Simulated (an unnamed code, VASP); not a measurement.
# Cross-check of Li16S7 (V_S) between VASP and the unnamed code, part 2 of 2

Wanted: the spread between two codes on one cell, functional and k mesh. The cell is taken from a series of runs on this material, whose earlier steps may have relaxed, scaled, displaced or heated it; both programs get it as it stands.

VASP 6.6.1 and the unnamed code.

So far: Starting point; the unnamed code: single point, r2SCANh with an exact-exchange share of 0.1.

In doubt: a hybrid run on one k-point (step 2), which bears on gaps, levels and energies.

## (3) VASP: single point, r2SCANh with an exact-exchange share of 0.1

Level of this step: r2SCANh; plane waves and PAW (Li_sv, S) (VASP).

The same cell, functional, mesh and smearing now go to VASP, with its own data sets.

Lines of VASP's logs that name or quote its potential files are left out.

The run reads the wave functions of an earlier VASP run, which isn't shown here.

Contents of INCAR:

```
SYSTEM = Li16S7
PREC = Accurate
ENCUT = 650
EDIFF = 1E-06
NELM = 100
ISMEAR = -1
SIGMA = 0.01
LREAL = Auto
ALGO = Normal
LHFCALC = .TRUE.
AEXX = 0.1
METAGGA = R2SCAN
LASPH = .TRUE.
NBANDS = 68
PRECFOCK = Fast
LORBIT = 11
LWAVE = .FALSE.
LCHARG = .FALSE.
ISIF = 2
```

Contents of POSCAR:

```
Li16S7
1.0
    0.0000000000      5.6905424050      5.6905424050
    5.6905424050      0.0000000000      5.6905424050
    5.6905424050      5.6905424050      0.0000000000
Li S
16 7
Direct
    0.3687031018      0.3695715477      0.3702464607
    0.1233116076      0.1240908453      0.1247889485
    0.3688037548      0.3695449570      0.8921485778
    0.1231559180      0.1240133083      0.6286191193
    0.3690287398      0.8915033200      0.3701062978
    0.1233035009      0.6281872612      0.1246187934
    0.3713318084      0.8762024472      0.8765427864
    0.1082263611      0.6305753742      0.6308802143
    0.8907601624      0.3697431718      0.3699943245
    0.6273513268      0.1241647555      0.1245339549
    0.8755352676      0.3722278009      0.8764378328
    0.6297935850      0.1090404860      0.6309729698
    0.8750972579      0.8761245593      0.3726992285
    0.6297139551      0.6304161018      0.1093687457
    0.8751932886      0.8760460848      0.8767434508
    0.6297159659      0.6304770669      0.6312464108
    0.9993819764      0.0002622258      0.0005538363
    0.9993707044      0.0001601045      0.5005894392
    0.9993554863      0.5002627000      0.0005002700
    0.9992916752      0.5001854441      0.5005449132
    0.4993791380      0.0000376161      0.0006435269
    0.4993870346      0.0001087551      0.5006540792
    0.4993268509      0.5000301877      0.0006970823
```

Contents of KPOINTS:

```
Automatic mesh
0
Gamma
1 1 1
0 0 0
```

PAW data sets: Li_sv and S (PBE family, release 64).

On the command line:

```
$ export OMP_NUM_THREADS=3
$ mpirun -np 1 vasp_gam
```

Numbers of over 12 decimals in the logs are rounded to 6 here.

What it wrote:

```text
[banner, memory and clock lines left out]
running    1 mpi-ranks, on    1 nodes
 distrk:  each k-point on    1 cores,    1 groups
 distr:  one band on    1 cores,    1 groups
 Offloading initialized ...    1 GPUs detected
 POSCAR found type information on POSCAR LiS
 POSCAR found :  2 types and      23 ions
|                                                                             |
|               ----> ADVICE to this user running VASP <----                  |
|                                                                             |
|     You enforced a specific xc type in the INCAR file but a different       |
|     [... a line on the potential file left out ...]
|     I HOPE YOU KNOW WHAT YOU ARE DOING!                                     |
|                                                                             |

 LDA part: xc-table for (None), standard interpolation
 found WAVECAR, reading the header
 POSCAR, INCAR and KPOINTS ok, starting setup
 FFT: planning ... GRIDC
 FFT: planning ... GRID_SOFT
 FFT: planning ... GRID
 reading WAVECAR
 the WAVECAR file was read successfully
 initial charge from wavefunction
 entering main loop
       N       E                     dE             d eps       ncg     rms          rms(c)
DAV:   1    -0.127111997521E+03   -0.12711E+03   -0.51047E+00   136   0.132E+01    0.446E+00
DAV:   2    -0.127242528099E+03   -0.13053E+00   -0.35392E-01   192   0.241E+00    0.239E+00
DAV:   3    -0.127307266242E+03   -0.64738E-01   -0.54955E-02   192   0.119E+00    0.140E+00
DAV:   4    -0.127338277816E+03   -0.31012E-01   -0.19881E-02   224   0.718E-01    0.879E-01
DAV:   5    -0.127351923106E+03   -0.13645E-01   -0.67640E-03   224   0.423E-01    0.543E-01
DAV:   6    -0.127357865234E+03   -0.59421E-02   -0.26013E-03   200   0.274E-01    0.339E-01
DAV:   7    -0.127360418960E+03   -0.25537E-02   -0.10599E-03   224   0.180E-01    0.209E-01
DAV:   8    -0.127361496686E+03   -0.10777E-02   -0.44491E-04   200   0.119E-01    0.129E-01
DAV:   9    -0.127361938733E+03   -0.44205E-03   -0.19017E-04   224   0.796E-02    0.783E-02
DAV:  10    -0.127362112037E+03   -0.17330E-03   -0.82220E-05   216   0.531E-02    0.476E-02
DAV:  11    -0.127362174640E+03   -0.62603E-04   -0.36128E-05   192   0.359E-02    0.289E-02
DAV:  12    -0.127362193479E+03   -0.18839E-04   -0.15751E-05   176   0.243E-02    0.176E-02
DAV:  13    -0.127362196240E+03   -0.27608E-05   -0.74921E-06   160   0.172E-02    0.107E-02
DAV:  14    -0.127362193899E+03    0.23411E-05   -0.36696E-06   160   0.126E-02    0.663E-03
DAV:  15    -0.127362190710E+03    0.31889E-05   -0.17901E-06   120   0.901E-03    0.399E-03
DAV:  16    -0.127362187950E+03    0.27601E-05   -0.12441E-06   120   0.690E-03    0.252E-03
DAV:  17    -0.127362186045E+03    0.19047E-05   -0.73009E-07   104   0.520E-03    0.155E-03
DAV:  18    -0.127362184674E+03    0.13712E-05   -0.51362E-07   104   0.396E-03    0.106E-03
DAV:  19    -0.127362183790E+03    0.88446E-06   -0.30913E-07   104   0.322E-03
   1 F= -.12736218E+03 E0= -.12736218E+03  d E =-.150228E-12
```

From OUTCAR (step 3):

```text
ion  position               nearest neighbor table
   1  0.369  0.370  0.370-  20 2.43  22 2.43  23 2.43
   2  0.123  0.124  0.125-  17 2.44  18 2.47  21 2.47  19 2.47
   3  0.369  0.370  0.892-  19 2.43  21 2.43  23 2.43
   4  0.123  0.124  0.629-  17 2.44  18 2.47  20 2.47  22 2.47
   5  0.369  0.892  0.370-  21 2.43  22 2.43  18 2.43
   6  0.123  0.628  0.125-  17 2.44  20 2.47  19 2.47  23 2.47
   7  0.371  0.876  0.877-  17 2.44  22 2.47  21 2.47  23 2.47
   8  0.108  0.631  0.631-  18 2.43  19 2.43  20 2.43
   9  0.891  0.370  0.370-  19 2.43  20 2.43  18 2.43
  10  0.627  0.124  0.125-  17 2.44  23 2.47  21 2.47  22 2.47
  11  0.876  0.372  0.876-  17 2.44  20 2.47  19 2.47  23 2.47
  12  0.630  0.109  0.631-  18 2.43  22 2.43  21 2.43
  13  0.875  0.876  0.373-  17 2.45  22 2.47  20 2.47  18 2.47
  14  0.630  0.630  0.109-  23 2.43  21 2.43  19 2.43
  15  0.875  0.876  0.877-  17 2.45  19 2.47  21 2.47  18 2.47
  16  0.630  0.630  0.631-  23 2.43  20 2.43  22 2.43
  17  0.999  0.000  0.001-   4 2.44   7 2.44  11 2.44   2 2.44  10 2.44   6 2.44  13 2.45  15 2.45

  LATTYP: Found a face centered cubic cell.
 ALAT       =    11.3810848100

 Subroutine GETGRP returns: Found  1 space group operations
 (whereof  1 operations were pure point group operations)

The static configuration has the point symmetry C_1 .

 Found      1 irreducible k-points:

   k-points           NKPTS =      1   k-points in BZ     NKDIM =      1   number of bands    NBANDS=     68

   dimension x,y,z NGX =    70 NGY =   70 NGZ =   70
   dimension x,y,z NGXF=   140 NGYF=  140 NGZF=  140

   ENCUT  =  650.0 eV  47.77 Ry    6.91 a.u.  16.73 16.73 16.73*2*pi/ulx,y,z

   NELECT =      90.0000    total number of electrons

 k-points in reciprocal lattice and weights: Automatic mesh
   0.00000000  0.00000000  0.00000000       1.000

  exchange ACFDT corr.  =         0.00000000  see jH, gK, PRB 81, 115126

 average (electrostatic) potential at core
       1 -63.7053       2 -63.9215       3 -63.7052       4 -63.9200       5 -63.7054
       6 -63.9206       7 -63.9193       8 -63.7053       9 -63.7044      10 -63.9219
      11 -63.9205      12 -63.7063      13 -63.9216      14 -63.7048      15 -63.9207
      16 -63.7063      17 -88.9202      18 -89.0514      19 -89.0517      20 -89.0516
      21 -89.0517      22 -89.0513      23 -89.0508

 E-fermi :   2.4698

 k-point     1 :       0.0000    0.0000    0.0000
  band No.  band energies     occupation
    ...
     41      -0.1332      2.00000
     42       0.2065      2.00000
     43       0.2067      2.00000
     44       0.2069      2.00000
     45       2.1796      2.00000
     46       5.0506      0.00000
     47       5.0877      0.00000
     48       5.0884      0.00000
     49       6.8463      0.00000
     50       7.6574      0.00000
    ...

  Total        2.4837977      2.5126450      2.4961644      0.0018180     -0.0027975      0.0154529
  in kB       10.7978135     10.9232211     10.8515752      0.0079036     -0.0121615      0.0671783
  external PRESSURE =      10.8575366 kB  Pullay stress =       0.0000000 kB

  energy-cutoff  :      650.00
  volume of cell :      368.55
      direct lattice vectors                 reciprocal lattice vectors
     0.000000000  5.690542405  5.690542405    -0.087865086  0.087865086  0.087865086
     5.690542405  0.000000000  5.690542405     0.087865086 -0.087865086  0.087865086
     5.690542405  5.690542405  0.000000000     0.087865086  0.087865086 -0.087865086

 POSITION                                       TOTAL-FORCE (eV/Angst)
 -----------------------------------------------------------------------------------
      4.20997      4.20502      4.20118        -0.013779     -0.014375     -0.008511
      1.41626      1.41183      1.40785         0.017492      0.003518      0.002561
      7.17972      7.17550      4.20160         0.011498      0.013800     -0.009964
      4.28289      4.27801      1.40653        -0.001667     -0.008574      0.001710
      7.17924      4.20608      7.17311         0.010523     -0.015403      0.013736
      4.28387      1.41081      4.27639        -0.002338      0.008885     -0.014123
      9.97407      7.10108      7.09915         0.001494      0.008717      0.005316
      7.17837      4.20592      4.20418         0.015081     -0.017606     -0.015613
      4.20951      7.17438      7.17295        -0.007139      0.005035      0.006452
      1.41523      4.27864      4.27653         0.003559      0.005225      0.001960
      7.10558      9.96968      7.10045         0.015876     -0.005588      0.002643
      4.21108      7.17445      4.20437        -0.012193      0.010540     -0.007632
      7.10648      7.10064      9.96540         0.002901     -0.004215      0.000686
      4.20978      4.20578      7.17082        -0.008566      0.000486      0.010599
      9.97432      9.96947      9.96550        -0.004450     -0.007097     -0.016635
      7.17989      7.17556      7.17118         0.007830      0.014601      0.013223
      0.00464      5.69018      5.68852        -0.008575      0.000749      0.000373
      2.84954      8.53559      5.68787        -0.006229      0.001602      0.002695
      2.84961      5.68972      8.53364        -0.007242      0.003313      0.001535
      5.69470      8.53488      8.53284        -0.004944      0.002437      0.002462
      0.00388      2.84540      2.84195        -0.003550     -0.001416      0.004100
      2.84961      5.69078      2.84240        -0.003267     -0.002738     -0.000291
      2.84941      2.84541      5.68688        -0.002314     -0.001896      0.002718
 -----------------------------------------------------------------------------------
    total drift:                                0.036884     -0.014650     -0.030535

  FREE ENERGIE OF THE ION-ELECTRON SYSTEM (eV)
  ---------------------------------------------------
  free  energy   TOTEN  =      -127.3621837897 eV

  energy  without entropy=     -127.3621837897  energy(sigma->0) =     -127.36218379

 total charge
# of ion       s       p       d       tot
------------------------------------------
    1        2.017   0.020   0.000   2.037
    2        2.013   0.020   0.000   2.033
    3        2.017   0.020   0.000   2.037
    4        2.013   0.020   0.000   2.033
    5        2.017   0.020   0.000   2.037
    6        2.013   0.020   0.000   2.033
    7        2.013   0.020   0.000   2.033
    8        2.017   0.020   0.000   2.037
    9        2.017   0.020   0.000   2.037
   10        2.013   0.020   0.000   2.033
   11        2.013   0.020   0.000   2.033
   12        2.017   0.020   0.000   2.037
   13        2.013   0.020   0.000   2.033
   14        2.017   0.020   0.000   2.037
   15        2.013   0.020   0.000   2.033
   16        2.017   0.020   0.000   2.037
   17        1.278   2.590   0.000   3.868
   18        1.278   2.565   0.000   3.843
   19        1.278   2.565   0.000   3.843
   20        1.278   2.565   0.000   3.843
   21        1.278   2.565   0.000   3.843
   22        1.278   2.565   0.000   3.843
   23        1.278   2.565   0.000   3.843
--------------------------------------------------
tot         41.183  18.304   0.000  59.488
```

The run ends at a pressure of 1.09 GPa, with forces up to 0.028 eV/Å.

## (4) Side by side

Known differences besides the potentials themselves: exact exchange at q = 0 is treated differently, which shows on coarse meshes; VASP keeps PBE cores, the unnamed code makes them for the functional; the cutoff is 500 eV in the unnamed code and 650 eV in VASP (PREC = Accurate, projectors in real space); VASP takes a coarser grid for exact exchange (PRECFOCK = Fast). Total energies have different zeros and are not compared.

Both answers:

```tsv
quantity	unnamed code	VASP	difference
gap on the k mesh (eV)	2.759	2.871	-0.112
```

The largest component of a force difference here is 18 meV/Å. A gap on the mesh is an upper bound, since the band edges may lie between its points.

## (5) Outcome

```
difference in gap on the k mesh (single point, r2SCANh with an exact-exchange share of 0.1) : -0.11 eV
r.m.s. force difference (single point, r2SCANh with an exact-exchange share of 0.1)         : 9.1 meV/Å
```

**Reading.** The difference in gap on the k mesh is -0.11 eV (single point, r2SCANh with an exact-exchange share of 0.1), beyond the 0.08 eV picked in this series as the mark of a large difference. What causes the difference of the single point, r2SCANh with an exact-exchange share of 0.1 pair stays open here. How closely two codes agree says nothing of how well the functional describes the real material.

[Lines on the potential files, build, host, timing and source positions are cut from VASP's logs without a mark.]

[Logs are printed without paths, hosts, clocks, repeated set-up lines and the standing remarks that a program may print on its own settings, such as how far it seeks lower states.]

[Hosts, paths, dates, database ids (printed as entryN), source tags and the programs' standing remarks are cut or masked in the printed files.]

[VASP runs that did not converge can be left out without a line of their own.]
